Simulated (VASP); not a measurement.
# Cr (Chromium): the relaxed cell at several levels, part 2 of 3

How close do the usual functionals, with and without dispersion, come to the cell of Cr (Chromium)? LASPH is on for some levels and off for others; the table marks which. The start is a cell from a database of measured crystal structures.

VASP 6.6.1, plane waves and PAW; the level of theory is named at each step.

Still holding for the runs below: The k-mesh is coarse for a metal.

So far, final volume (Å³): step 2 (relaxation, level LDA) 10.9.

**3. Relaxation with PBEsol**

This step: PBEsol, spin-polarised from a ferromagnetic start (one magnetic atom a cell); plane waves and PAW (Cr_pv) (VASP 6.6.1).

PBEsol restores the gradient expansion of exchange and is tuned for the cells of solids.

The input, INCAR:

```
SYSTEM = Cr
PREC = Accurate
ENCUT = 520
EDIFF = 1E-06
NELM = 100
ISMEAR = -1
SIGMA = 0.05
LREAL = .FALSE.
ALGO = Normal
GGA = PS
NBANDS = 12
ISPIN = 2
MAGMOM = 3
LMAXMIX = 4
LORBIT = 11
LWAVE = .FALSE.
LCHARG = .FALSE.
KPAR = 2
IBRION = 2
NSW = 60
ISIF = 3
EDIFFG = -0.01
```

The input, POSCAR:

```
Cr
1.0
   -1.4419500000      1.4419500000      1.4419500000
    1.4419500000     -1.4419500000      1.4419500000
    1.4419500000      1.4419500000     -1.4419500000
Cr
1
Direct
    0.0000000000      0.0000000000      0.0000000000
```

The input, KPOINTS:

```
Automatic mesh
0
Gamma
11 11 11
0 0 0
```

The projector-augmented-wave data sets are Cr_pv (PBE family, release 64).

Launch:

```console
$ mpirun -np 2 vasp_std
```

What it wrote:

```text
[banner, memory and clock lines left out]
running    2 mpi-ranks, on    1 nodes
 distrk:  each k-point on    1 cores,    2 groups
 distr:  one band on    1 cores,    1 groups

 POSCAR found type information on POSCAR Cr
 POSCAR found :  1 types and       1 ions
 [... a notice as in an earlier step ...]

 LDA part: xc-table for (Slater+PW92), standard interpolation
 POSCAR, INCAR and KPOINTS ok, starting setup
 FFT: planning ... GRIDC
 FFT: planning ... GRID_SOFT
 FFT: planning ... GRID
 WAVECAR not read
 entering main loop
       N       E                     dE             d eps       ncg     rms          rms(c)
DAV:   1     0.825496336655E+02    0.82550E+02   -0.69281E+03  2736   0.114E+03
DAV:   2    -0.937598987846E+01   -0.91926E+02   -0.88416E+02  2748   0.297E+02
DAV:   3    -0.106621690686E+02   -0.12862E+01   -0.12658E+01  2996   0.420E+01
DAV:   4    -0.106689055014E+02   -0.67364E-02   -0.67356E-02  2904   0.306E+00
DAV:   5    -0.106689864395E+02   -0.80938E-04   -0.80937E-04  2920   0.309E-01    0.188E+01
DAV:   6    -0.101462025535E+02    0.52278E+00   -0.51522E+00  2824   0.368E+01    0.419E+00
DAV:   7    -0.101854349568E+02   -0.39232E-01   -0.17300E-01  2804   0.433E+00    0.230E+00
DAV:   8    -0.101862201878E+02   -0.78523E-03   -0.64665E-03  2868   0.110E+00    0.974E-01
DAV:   9    -0.101806390142E+02    0.55812E-02   -0.23533E-03  2844   0.656E-01    0.223E-01
DAV:  10    -0.101809835139E+02   -0.34450E-03   -0.50305E-04  2796   0.218E-01    0.402E-02
DAV:  11    -0.101809944256E+02   -0.10912E-04   -0.12909E-05  2976   0.366E-02    0.168E-02
DAV:  12    -0.101809950934E+02   -0.66776E-06   -0.10022E-06  2220   0.998E-03
   1 F= -.10180995E+02 E0= -.10176028E+02  d E =-.101810E+02  mag=     0.0001
 curvature:   0.00 expect dE= 0.000E+00 dE for cont linesearch  0.000E+00
 trial: gam= 0.00000 g(F)=  0.239E-61 g(S)=  0.265E+00 ort = 0.000E+00 (trialstep = 0.100E+01)
 search vector abs. value=  0.265E+00
 bond charge predicted
       N       E                     dE             d eps       ncg     rms          rms(c)
DAV:   1    -0.169955893202E+02   -0.68146E+01   -0.95296E+01  2688   0.164E+02    0.306E+01
DAV:   2    -0.103341829153E+02    0.66614E+01   -0.11998E+01  2712   0.657E+01    0.682E+00
DAV:   3    -0.101128162407E+02    0.22137E+00   -0.19600E-01  2864   0.679E+00    0.465E+00
DAV:   4    -0.100510690800E+02    0.61747E-01   -0.52318E-02  2792   0.305E+00    0.693E-01
DAV:   5    -0.100514324053E+02   -0.36333E-03   -0.20340E-03  2856   0.608E-01    0.176E-01
DAV:   6    -0.100511908794E+02    0.24153E-03   -0.17102E-04  2712   0.179E-01    0.319E-02
DAV:   7    -0.100511772325E+02    0.13647E-04   -0.17794E-05  2712   0.755E-02    0.706E-03
DAV:   8    -0.100511775595E+02   -0.32695E-06   -0.24544E-07  1428   0.611E-03
   2 F= -.10051178E+02 E0= -.10047074E+02  d E =0.129818E+00  mag=     0.0000
[...]
3 F= -.10231694E+02 E0= -.10227159E+02  d E =-.506994E-01  mag=     0.0000
 curvature:  -0.16 expect dE=-0.773E-04 dE for cont linesearch -0.773E-04
 ZBRENT: interpolating
 opt :   0.3704  next Energy=   -10.231766 (dE=-0.508E-01)
 bond charge predicted
       N       E                     dE             d eps       ncg     rms          rms(c)
DAV:   1    -0.102329433306E+02   -0.12486E-02   -0.16544E-02  2688   0.231E+00    0.300E-01
DAV:   2    -0.102318064759E+02    0.11369E-02   -0.28176E-03  2760   0.926E-01    0.521E-02
DAV:   3    -0.102317839966E+02    0.22479E-04   -0.20702E-05  2760   0.730E-02    0.289E-02
DAV:   4    -0.102317753884E+02    0.86082E-05   -0.96257E-06  2808   0.402E-02    0.366E-03
DAV:   5    -0.102317748522E+02    0.53615E-06   -0.18066E-07  1376   0.634E-03
   4 F= -.10231775E+02 E0= -.10227253E+02  d E =-.507798E-01  mag=    -0.0000
 curvature:  -0.14 expect dE=-0.134E-05 dE for cont linesearch -0.134E-05
 trial: gam=-0.00589 g(F)=  0.258E-57 g(S)=  0.927E-05 ort = 0.157E-02 (trialstep = 0.874E+00)
 search vector abs. value=  0.425E-09
 reached required accuracy - stopping structural energy minimisation
```

Elapsed: 26 s, on 2 MPI ranks of AMD EPYC 7R43, shared host; peak memory 0.23 GiB.

Parts of OUTCAR (step 3):

```text
The static configuration has the point symmetry O_h .

 Found     56 irreducible k-points:

   NELECT =      12.0000    total number of electrons

 E-fermi :  11.3256

 spin component 1
 k-point     1 :       0.0000    0.0000    0.0000
  band No.  band energies     occupation
    ...
      3     -31.1858      1.00000
      4       3.3315      1.00000
      5      10.3923      1.00000
      6      10.3923      1.00000
      7      10.3923      1.00000
      8      12.5026      0.00000
      9      12.5026      0.00000
     10      18.4521      0.00000
     11      33.9094      0.00000
     12      33.9094      0.00000

 k-point     2 :       0.0909    0.0000    0.0000
  band No.  band energies     occupation
    ...
      3     -31.1864      1.00000
      4       3.7036      1.00000
      5      10.2459      1.00000
      6      10.3616      1.00000
      7      10.6501      1.00000
      8      12.3487      0.00000
      9      12.5136      0.00000
     10      18.4520      0.00000
     11      33.1310      0.00000
     12      33.7889      0.00000

 k-point     3 :       0.1818    0.0000    0.0000
  band No.  band energies     occupation
    ...
      2     -31.2820      1.00000
      3     -31.1881      1.00000
      4       4.7210      1.00000
      5       9.8697      1.00000
      6      10.1925      1.00000
      7      11.3771      0.26277
      8      12.1450      0.00000
      9      12.5572      0.00000
     10      18.4519      0.00000
     11      30.9391      0.00000
    ...

 k-point     4 :       0.2727    0.0000    0.0000
  band No.  band energies     occupation
    ...
      2     -31.3726      1.00000
      3     -31.1903      1.00000
      4       5.9851      1.00000
      5       9.4086      1.00000
      6      10.0793      1.00000
      7      12.2106      0.00000
      8      12.4261      0.00000
      9      12.6472      0.00000
     10      18.4517      0.00000
     11      27.7865      0.00000
    ...

  Total       -0.0080047     -0.0080047     -0.0080047     -0.0000000     -0.0000000     -0.0000000
  in kB       -1.1508171     -1.1508171     -1.1508171     -0.0000000     -0.0000000     -0.0000000
  external PRESSURE =      -1.1508171 kB  Pullay stress =       0.0000000 kB

  energy-cutoff  :      520.00
  volume of cell :       11.14
      direct lattice vectors                 reciprocal lattice vectors
    -1.407116448  1.407116448  1.407116448     0.000000000  0.355336618  0.355336618
     1.407116448 -1.407116448  1.407116448     0.355336618  0.000000000  0.355336618
     1.407116448  1.407116448 -1.407116448     0.355336618  0.355336618  0.000000000

 POSITION                                       TOTAL-FORCE (eV/Angst)
 -----------------------------------------------------------------------------------
     -1.40712      1.40712      1.40712         0.000000      0.000000      0.000000
 -----------------------------------------------------------------------------------
    total drift:                               -0.000000     -0.000000      0.000000

  FREE ENERGIE OF THE ION-ELECTRON SYSTEM (eV)
  ---------------------------------------------------
  free  energy   TOTEN  =       -10.2317748522 eV

  energy  without entropy=      -10.2227301634  energy(sigma->0) =      -10.22725251

 total charge
# of ion       s       p       d       tot
------------------------------------------
    1        0.444   6.433   4.259  11.135

 magnetization (x)
# of ion       s       p       d       tot
------------------------------------------
    1       -0.000   0.000  -0.000  -0.000

[... 8 parts as in an earlier step ...]

[... 6 further parts left out ...]
```

CONTCAR:

```
Cr
   1.00000000000000
    -1.4071164477472813    1.4071164477472813    1.4071164477472813
     1.4071164477472813   -1.4071164477472813    1.4071164477472813
     1.4071164477472813    1.4071164477472813   -1.4071164477472813
  Cr
     1
Direct
     1.0000000000000000    0.0000000000000000    0.0000000000000000
```

LASPH is off, so gradient terms of the non-spherical density inside the spheres are left out; for open d or f shells this can shift gaps and moments. The PAW data sets were made with PBE, which is usual practice but a small mismatch for other functionals.

The steps of the relaxation:

```csv
step,energy less that of the first step (eV),largest force (eV/Å),pressure (GPa),volume (Å³)
1,0.0000,0.0000,-18.06,11.99
2,0.1298,0.0000,48.29,9.80
3,-0.0507,0.0000,-0.84,11.17
4,-0.0508,0.0000,-0.12,11.14
```

```csv
"conventional cell, symmetrised",before,after,change
a (Å),2.884,2.814,-2.4 %
b (Å),2.884,2.814,-2.4 %
c (Å),2.884,2.814,-2.4 %
volume (Å³/atom),11.99,11.14,-7.1 %
```

Final coordinates:

```xyz
1
Lattice="-1.4071 1.4071 1.4071 1.4071 -1.4071 1.4071 1.4071 1.4071 -1.4071" Properties=species:S:1:pos:R:3 pbc="T T T"
Cr    0.0000    0.0000    0.0000
```

Numbers from this step:

```
free energy (TOTEN)             : -10.23 eV
energy at zero smearing         : -10.23 eV
Fermi energy                    : 11.33 eV
pressure                        : -0.1151 GPa
SCF cycles over all ionic steps : 33
```

It ends at 11.14 Å³/atom, -7.1 % from the start, with -0.12 GPa left. The conventional cell has a = 2.814 Å.

**4. Relaxation with PBE**

This step: PBE, spin-polarised from a ferromagnetic start (one magnetic atom a cell); plane waves and PAW (Cr_pv) (VASP 6.6.1).

PBE, the usual starting point, adds the gradient of the density.

Changes to INCAR since step 3:

```diff
@@ -9,3 +9,3 @@
 ALGO = Normal
-GGA = PS
+GGA = PE
 NBANDS = 12
```

POSCAR is that of step 3.

KPOINTS is that of step 3.

Launch:

```console
$ mpirun -np 2 vasp_std
```

What it wrote:

```text
[banner, memory and clock lines left out]
running    2 mpi-ranks, on    1 nodes
[...]
LDA part: xc-table for (Slater+PW92), standard interpolation
 POSCAR, INCAR and KPOINTS ok, starting setup
[...]
entering main loop
       N       E                     dE             d eps       ncg     rms          rms(c)
DAV:   1     0.833863139671E+02    0.83386E+02   -0.69468E+03  2736   0.114E+03
DAV:   2    -0.845710229946E+01   -0.91843E+02   -0.88346E+02  2748   0.298E+02
DAV:   3    -0.974479346230E+01   -0.12877E+01   -0.12662E+01  2988   0.421E+01
DAV:   4    -0.975164890814E+01   -0.68554E-02   -0.68546E-02  2904   0.309E+00
[...]
DAV:  11    -0.948978421567E+01   -0.13543E-04   -0.13165E-05  2996   0.369E-02    0.223E-02
DAV:  12    -0.948978149496E+01    0.27207E-05   -0.27007E-06  2288   0.149E-02    0.454E-03
DAV:  13    -0.948978052980E+01    0.96516E-06   -0.60029E-07  1528   0.876E-03
   1 F= -.94897805E+01 E0= -.94848982E+01  d E =-.948978E+01  mag=     0.0003
[... from here on, the cycles between the ionic steps are left out ...]
   2 F= -.94641824E+01 E0= -.94598225E+01  d E =0.255981E-01  mag=    -0.0000
   3 F= -.95031267E+01 E0= -.94984625E+01  d E =-.133462E-01  mag=     0.0000
   4 F= -.95031307E+01 E0= -.94984714E+01  d E =-.133502E-01  mag=     0.0000
[...]
reached required accuracy - stopping structural energy minimisation
```

Run time: 24 s. Hardware: 2 MPI ranks; peak memory 0.23 GiB.

Parts of OUTCAR (step 4):

```text
  Total       -0.0003004     -0.0003004     -0.0003004      0.0000000     -0.0000000      0.0000000
  in kB       -0.0417024     -0.0417024     -0.0417024      0.0000000     -0.0000000      0.0000000
  external PRESSURE =      -0.0417024 kB  Pullay stress =       0.0000000 kB

 POSITION                                       TOTAL-FORCE (eV/Angst)
 -----------------------------------------------------------------------------------
     -1.42359      1.42359      1.42359        -0.000000      0.000000     -0.000000
 -----------------------------------------------------------------------------------
    total drift:                               -0.000000     -0.000000      0.000000

  FREE ENERGIE OF THE ION-ELECTRON SYSTEM (eV)
  ---------------------------------------------------
  free  energy   TOTEN  =        -9.5031307436 eV

  energy  without entropy=       -9.4938119890  energy(sigma->0) =       -9.49847137

 magnetization (x)
# of ion       s       p       d       tot
------------------------------------------
    1        0.000  -0.000   0.000   0.000

[... 2 parts as in an earlier step ...]

[... 2 further parts left out ...]
[key lines of the parts left out:]
E-fermi :  10.9747
```

The steps of the relaxation:

```csv
step,energy less that of the first step (eV),largest force (eV/Å),pressure (GPa),volume (Å³)
1,0.0000,0.0000,-9.19,11.99
2,0.0256,0.0000,18.78,10.84
3,-0.0133,0.0000,-0.23,11.55
4,-0.0133,0.0000,0.00,11.54
```

```csv
"conventional cell, symmetrised",before,after,change
a (Å),2.884,2.847,-1.3 %
b (Å),2.884,2.847,-1.3 %
c (Å),2.884,2.847,-1.3 %
volume (Å³/atom),11.99,11.54,-3.8 %
```

The relaxed structure:

```xyz
1
Lattice="-1.4236 1.4236 1.4236 1.4236 -1.4236 1.4236 1.4236 1.4236 -1.4236" Properties=species:S:1:pos:R:3 pbc="T T T"
Cr    0.0000    0.0000    0.0000
```

It ends at 11.54 Å³/atom, -3.8 % from the start, with 0.00 GPa left. The conventional cell has a = 2.847 Å. Against its usual tendency, PBE gives a cell smaller than the listed one.

**5. Relaxation with r2SCAN**

This step: r2SCAN, spin-polarised from a ferromagnetic start (one magnetic atom a cell); plane waves and PAW (Cr_pv) (VASP 6.6.1).

r2SCAN adds the kinetic-energy density, costs more than a GGA and is run with LASPH.

Changes to INCAR since step 4:

```diff
@@ -9,3 +9,4 @@
 ALGO = Normal
-GGA = PE
+METAGGA = R2SCAN
+LASPH = .TRUE.
 NBANDS = 12
```

POSCAR is that of step 4.

KPOINTS is that of step 4.

Launch:

```console
$ mpirun -np 2 vasp_std
```

What it wrote:

```text
[banner, memory and clock lines left out]
running    2 mpi-ranks, on    1 nodes
[...]
[... a notice as in an earlier step ...]

 LDA part: xc-table for (None), standard interpolation
 POSCAR, INCAR and KPOINTS ok, starting setup
[...]
entering main loop
       N       E                     dE             d eps       ncg     rms          rms(c)
DAV:   1     0.790721018186E+02    0.79072E+02   -0.70963E+03  2736   0.117E+03
DAV:   2    -0.158845595370E+02   -0.94957E+02   -0.90731E+02  2744   0.305E+02
DAV:   3    -0.173185954673E+02   -0.14340E+01   -0.14219E+01  2940   0.456E+01
DAV:   4    -0.173268226417E+02   -0.82272E-02   -0.82267E-02  2880   0.343E+00
[...]
DAV:  15    -0.147720647314E+02   -0.25238E-05   -0.42777E-06  2152   0.137E-02    0.516E-03
DAV:  16    -0.147720657353E+02   -0.10038E-05   -0.17162E-06  1364   0.773E-03    0.301E-03
DAV:  17    -0.147720659319E+02   -0.19669E-06   -0.15914E-07  1344   0.432E-03
   1 F= -.14772066E+02 E0= -.14767874E+02  d E =-.147721E+02  mag=     0.0021
[... from here on, the cycles between the ionic steps are left out ...]
   2 F= -.14704541E+02 E0= -.14701046E+02  d E =0.675253E-01  mag=     0.0000
   3 F= -.14799985E+02 E0= -.14796124E+02  d E =-.279187E-01  mag=     0.0000
   4 F= -.14800010E+02 E0= -.14796158E+02  d E =-.279438E-01  mag=    -0.0000
[...]
reached required accuracy - stopping structural energy minimisation
```

Run time: 2.5 min. Hardware: 2 MPI ranks; peak memory 0.23 GiB.

Parts of OUTCAR (step 5):

```text
  Total       -0.0027983     -0.0027983     -0.0027983      0.0000000      0.0000000      0.0000000
  in kB       -0.3946197     -0.3946197     -0.3946197      0.0000000      0.0000000      0.0000000
  external PRESSURE =      -0.3946197 kB  Pullay stress =       0.0000000 kB

 POSITION                                       TOTAL-FORCE (eV/Angst)
 -----------------------------------------------------------------------------------
     -1.41620      1.41620      1.41620         0.000000     -0.000000      0.000000
 -----------------------------------------------------------------------------------
    total drift:                               -0.000000     -0.000000      0.000000

  FREE ENERGIE OF THE ION-ELECTRON SYSTEM (eV)
  ---------------------------------------------------
  free  energy   TOTEN  =       -14.8000096952 eV

  energy  without entropy=      -14.7923060408  energy(sigma->0) =      -14.79615787

 magnetization (x)
# of ion       s       p       d       tot
------------------------------------------
    1       -0.000  -0.000  -0.000  -0.000

[... 2 parts as in an earlier step ...]

[... 2 further parts left out ...]
[key lines of the parts left out:]
E-fermi :  11.1182
```

Step by step:

```csv
step,energy less that of the first step (eV),largest force (eV/Å),pressure (GPa),volume (Å³)
1,0.0000,0.0000,-13.43,11.99
2,0.0675,0.0000,32.33,10.33
3,-0.0279,0.0000,-0.43,11.38
4,-0.0279,0.0000,-0.04,11.36
```

```csv
"conventional cell, symmetrised",before,after,change
a (Å),2.884,2.832,-1.8 %
b (Å),2.884,2.832,-1.8 %
c (Å),2.884,2.832,-1.8 %
volume (Å³/atom),11.99,11.36,-5.3 %
```

The relaxed structure:

```xyz
1
Lattice="-1.4162 1.4162 1.4162 1.4162 -1.4162 1.4162 1.4162 1.4162 -1.4162" Properties=species:S:1:pos:R:3 pbc="T T T"
Cr    0.0000    0.0000    0.0000
```

It ends at 11.36 Å³/atom, -5.3 % from the start, with -0.04 GPa left. The conventional cell has a = 2.832 Å.

**6. Relaxation with PBE + D3(BJ)**

This step: PBE with D3(BJ), spin-polarised from a ferromagnetic start (one magnetic atom a cell); plane waves and PAW (Cr_pv) (VASP 6.6.1).

A dispersion term adds the long-range attraction that semilocal functionals lack. D3 with Becke-Johnson damping keeps a finite attraction at short range.

Changes to INCAR since step 5:

```diff
@@ -9,4 +9,4 @@
 ALGO = Normal
-METAGGA = R2SCAN
-LASPH = .TRUE.
+GGA = PE
+IVDW = 12
 NBANDS = 12
```

POSCAR is that of step 5.

KPOINTS is that of step 5.

Launch:

```console
$ mpirun -np 2 vasp_std
```

What it wrote:

```text
[... set-up lines as in an earlier step ...]
 entering main loop
       N       E                     dE             d eps       ncg     rms          rms(c)
[... 13 cycles as in an earlier step ...]
   1 F= -.99659258E+01 E0= -.99610434E+01  d E =-.996593E+01  mag=     0.0003
[...]
2 F= -.98758928E+01 E0= -.98717484E+01  d E =0.900329E-01  mag=     0.0000
[...]
3 F= -.10005764E+02 E0= -.10001237E+02  d E =-.398382E-01  mag=     0.0000
[...]
4 F= -.10005806E+02 E0= -.10001288E+02  d E =-.398800E-01  mag=    -0.0000
[...]
reached required accuracy - stopping structural energy minimisation
```

It took 27 s on 2 MPI ranks; peak memory 0.25 GiB.

Parts of OUTCAR (step 6):

```text
 Edisp (eV)   -0.50873

 Edisp (eV)   -0.50966

  Total      -0.00659    -0.00659    -0.00659     0.00000    -0.00000    -0.00000
  in kB      -0.93951    -0.93951    -0.93951     0.00000    -0.00000    -0.00000
  external pressure =       -0.94 kB  Pullay stress =        0.00 kB

 POSITION                                       TOTAL-FORCE (eV/Angst)
 -----------------------------------------------------------------------------------
     -1.41088      1.41088      1.41088         0.000000      0.000000     -0.000000
 -----------------------------------------------------------------------------------
    total drift:                               -0.000000     -0.000000      0.000000

  FREE ENERGIE OF THE ION-ELECTRON SYSTEM (eV)
  ---------------------------------------------------
  free  energy   TOTEN  =       -10.0058058042 eV

  energy  without entropy=       -9.9967699854  energy(sigma->0) =      -10.00128789

[... 3 parts as in an earlier step ...]

[... 2 further parts left out ...]
[key lines of the parts left out:]
E-fermi :  11.3607
```

Dispersion corrections of this kind ignore metallic screening and tend to overbind metals.

It ends at 11.23 Å³/atom, -6.3 % from the start, with -0.09 GPa left. The conventional cell has a = 2.822 Å. Against plain PBE, the dispersion term moves a by -0.9 %.

(Continued in part 3 of 3.)

[Lines on the potential files, build, host, timing and source positions are cut from VASP's logs without a mark.]

[Logs are printed without paths, hosts, clocks, repeated set-up lines and the standing remarks that a program may print on its own settings, such as how far it seeks lower states.]

[Hosts, paths, dates, database ids (printed as entryN), source tags and the programs' standing remarks are cut or masked in the printed files.]

[A measured line is paired with the nearest computed mode of its activity, which favours agreement.]

[In band tables of VASP the shares of atoms and orbitals are scaled to a sum of 1 inside the atoms' spheres.]
